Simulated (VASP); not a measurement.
# YS (Fm-3m) in VASP: notebook, part 3 of 3

VASP 6.6.1. The steps go on from the part before.

### Step 5. Single point, r2SCAN (strain +0.030 along x and y, +0.030 along z)

Contents of POSCAR:

```
YS
1.0
    0.0000000000      2.8259595000      2.8259595000
    2.8259595000      0.0000000000      2.8259595000
    2.8259595000      2.8259595000      0.0000000000
Y S
1 1
Direct
    0.5000000000      0.5000000000      0.5000000000
    0.0000000000      0.0000000000      0.0000000000
```

Contents of INCAR.step1:

```
PREC     = Accurate       # precision mode
ENCUT    = 520            # plane-wave cutoff, eV
ISMEAR   = 0              # smearing method
SIGMA    = 0.15           # smearing width, eV
LREAL    = False          # projectors in reciprocal space
LASPH    = True           # aspherical terms in the spheres
NELM     = 80             # most SCF steps
NBANDS   = 16             # bands
GGA      = PE             # functional
ALGO     = Normal         # electronic algorithm
EDIFF    = 1E-4           # SCF threshold, eV
LWAVE    = True           # write WAVECAR
LCHARG   = False          # write CHGCAR
```

Contents of INCAR.step2:

```
PREC     = Accurate       # precision mode
ENCUT    = 520            # plane-wave cutoff, eV
EDIFF    = 1E-6           # SCF threshold, eV
ISMEAR   = 0              # smearing method
SIGMA    = 0.15           # smearing width, eV
LREAL    = False          # projectors in reciprocal space
LASPH    = True           # aspherical terms in the spheres
NELM     = 80             # most SCF steps
ALGO     = Normal         # electronic algorithm
ISIF     = 2              # what is computed and relaxed
LWAVE    = False          # write WAVECAR
LCHARG   = False          # write CHGCAR
METAGGA  = R2SCAN         # meta-GGA
LMIXTAU  = True         
NBANDS   = 16             # bands
ISTART   = 1
```

Contents of KPOINTS:

```
regular mesh
0
Gamma
  16 16 16
```

Potentials or basis: VASP PAW PBE potentials, release 64 (Y_sv, S).

Command:

```console
cat potpaw_PBE.64/Y_sv/POTCAR potpaw_PBE.64/S/POTCAR > POTCAR
cp INCAR.step1 INCAR
mpirun -np 1 vasp_std > vasp.out
cp INCAR.step2 INCAR
mpirun -np 1 vasp_std > vasp.out
```

OUTCAR:

```text
PREC = Accurate
   ENCUT = 520
   EDIFF = 1E-6
   ISMEAR = 0
   LREAL = False
   LASPH = True
   NELM = 80
   ISIF = 2
   METAGGA = R2SCAN
   ISTART = 1

 ion  position               nearest neighbor table
   1  0.500  0.500  0.500-   2 2.83   2 2.83   2 2.83   2 2.83   2 2.83   2 2.83
   2  0.000  0.000  0.000-   1 2.83   1 2.83   1 2.83   1 2.83   1 2.83   1 2.83

  LATTYP: Found a face centered cubic cell.
 ALAT       =     5.6519190000

  Lattice vectors:

 A1 = (   0.0000000000,   2.8259595000,   2.8259595000)
 A2 = (   2.8259595000,   0.0000000000,   2.8259595000)
 A3 = (   2.8259595000,   2.8259595000,   0.0000000000)

Analysis of symmetry for initial positions (statically):
=====================================================================
 Subroutine PRICEL returns:
 Original cell was already a primitive cell.

 Routine SETGRP: Setting up the symmetry group for a
 face centered cubic supercell.

 Subroutine GETGRP returns: Found 48 space group operations
 (whereof 48 operations were pure point group operations)
 out of a pool of 48 trial point group operations.

The static configuration has the point symmetry O_h .

Analysis of symmetry for dynamics (positions and initial velocities):
[... 164 lines left out ...]
 fundamental gap:      0.0316939606
 Fermi energy:         6.5054750710

 k-point     1 :       0.0000    0.0000    0.0000
  band No.  band energies     occupation
      1     -38.9565      2.00000
      2     -18.2264      2.00000
      3     -18.2264      2.00000
      4     -18.2264      2.00000
      5      -9.3270      2.00000
      6       2.5274      2.00000
[... 433 lines left out ...]
      3     -18.2331      2.00000
      4     -18.2266      2.00000
      5      -9.2330      2.00000
      6       1.9936      2.00000
[... 8 lines left out ...]
     15      13.9228      0.00000
     16      17.3661      0.00000

 [... further k-points ...]

------------------------ aborting loop because EDIFF is reached ----------------------------------------

  FORCE on cell =-STRESS in cart. coord.  units (eV):
  Direction    XX          YY          ZZ          XY          YZ          ZX
  --------------------------------------------------------------------------------------
  -------------------------------------------------------------------------------------
  Total       -1.6568061     -1.6568061     -1.6568061     -0.0000000      0.0000000     -0.0000000
  in kB      -58.8104471    -58.8104471    -58.8104471     -0.0000000      0.0000000     -0.0000000
  external PRESSURE =     -58.8104471 kB  Pullay stress =       0.0000000 kB

 VOLUME and BASIS-vectors are now :
 -----------------------------------------------------------------------------
  energy-cutoff  :      520.00
  volume of cell :       45.14
      direct lattice vectors                 reciprocal lattice vectors
     0.000000000  2.825959500  2.825959500    -0.176931057  0.176931057  0.176931057
     2.825959500  0.000000000  2.825959500     0.176931057 -0.176931057  0.176931057
     2.825959500  2.825959500  0.000000000     0.176931057  0.176931057 -0.176931057

 POSITION                                       TOTAL-FORCE (eV/Angst)
 -----------------------------------------------------------------------------------
      2.82596      2.82596      2.82596         0.000000     -0.000000      0.000000
      0.00000      0.00000      0.00000        -0.000000      0.000000      0.000000
 -----------------------------------------------------------------------------------
    total drift:                                0.000000     -0.000000      0.000000

  FREE ENERGIE OF THE ION-ELECTRON SYSTEM (eV)
  ---------------------------------------------------
  free  energy   TOTEN  =       -32.7835540229 eV

  energy  without entropy=      -32.7734528715  energy(sigma->0) =      -32.77850345
```

It took 12 min on 1 thread of Intel Xeon 8259CL, shared host; peak memory 0.27 GiB.

Results:

```yaml
Free_energy: -32.7836 eV
Pressure: -5.9 GPa
Band_gap_on_the_k_mesh: zero (an odd number of electrons rules out a gap without spin polarisation)
```

Levels at points of the mesh, in eV from the Fermi level:
| k point | band 5 | band 6 | band 7 | band 8 | band 9 | band 10 | band 11 | band 12 | band 13 | band 14 |
| --- | --- | --- | --- | --- | --- | --- | --- | --- | --- | --- |
| (0.00, 0.00, 0.00) | -15.83 | -3.98 | -3.98 | -3.98 | -0.16 | -0.16 | -0.16 | 0.63 | 0.63 | 0.99 |
| (0.50, 0.00, 0.00) | -14.79 | -7.32 | -5.57 | -5.57 | 1.92 | 2.42 | 2.53 | 2.53 | 5.71 | 5.71 |
| (0.50, 0.50, 0.00) | -15.27 | -6.04 | -4.68 | -4.68 | -2.16 | 1.77 | 2.96 | 3.43 | 3.43 | 3.63 |

Caveat: the cell differs from its parent crystal (strain +0.030 along x and y, +0.030 along z); the cell stands under tension; the PAW data sets were made with another functional, which shifts forces and pressure a little.

### Step 6. The runs side by side

| cell | gap on the mesh (eV) | pressure (GPa) |
| --- | --- | --- |
| a = 3.764 Å, angles 60.0°, 2 atoms | none | 14.1 |
| a = 3.822 Å, angles 60.0°, 2 atoms | none | 7.5 |
| a = 3.938 Å, angles 60.0°, 2 atoms | none | -2.3 |
| a = 3.997 Å, angles 60.0°, 2 atoms | none | -5.9 |

Alike in all rows: task single point; level r2SCAN; potentials or basis VASP PAW PBE potentials, release 64 (Y_sv, S); no spin polarisation; k mesh 16 × 16 × 16; cutoff (eV) 520; smearing gaussian 0.15 eV.

Caveats: the PAW data sets were made with another functional, which shifts forces and pressure a little; the cell stands under pressure (at least some runs); the cell stands under tension (at least some runs).

Total energies depend on the potentials used, so only differences within one code and one set of settings carry meaning.
